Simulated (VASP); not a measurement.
Set up this calculation in VASP 6.6.1, as the native input.

```
Task                   : single point
Functional             : PBEsol
Potentials or basis    : VASP PAW PBE potentials, release 64 (Zn, Se)
Cutoff                 : 520 eV
k mesh                 : 8 × 8 × 8
Occupations            : gaussian, width 0.02 eV
Spin                   : no spin polarisation
Dipole correction      : no
Further INCAR settings : ALGO = Normal; EDIFF = 1e-06; NBANDS = 16
```

The structure of ZnSe lies in POSCAR:

```
ZnSe
1.0
    0.0000000000      2.8166002553      2.8166002553
    2.8166002553      0.0000000000      2.8166002553
    2.8166002553      2.8166002553      0.0000000000
Zn Se
1 1
Direct
    0.0000000000      0.0000000000      0.0000000000
    0.2500000000      0.2500000000      0.2500000000
```

The input as run:

INCAR

```
PREC = Accurate
ENCUT = 520
EDIFF = 1E-6
ISMEAR = 0
SIGMA = 0.02
LREAL = F
LASPH = T
NELM = 60
ALGO = Normal
ISIF = 2
LWAVE = F
LCHARG = T
GGA = PS
LELF = T
LVHAR = T
NBANDS = 16
```

KPOINTS

```
Automatic mesh
0
Gamma
  8 8 8
```

Potentials or basis: VASP PAW PBE potentials, release 64 (Zn, Se).

The run is started by

```sh
$ cat potpaw_PBE.64/Zn/POTCAR potpaw_PBE.64/Se/POTCAR > POTCAR
$ mpirun -np 1 vasp_std > vasp.out
```

Results of the run:

* Pressure: 0.3 GPa
* Band gap on the k mesh: 1.24 eV, direct

Caveat: the PAW data sets were made with another functional, which shifts forces and pressure a little.

It took 20 s on 1 thread of AMD EPYC 7R43 64-Core Processor (Zen 3) (shared host), peak memory 0.14 GiB.
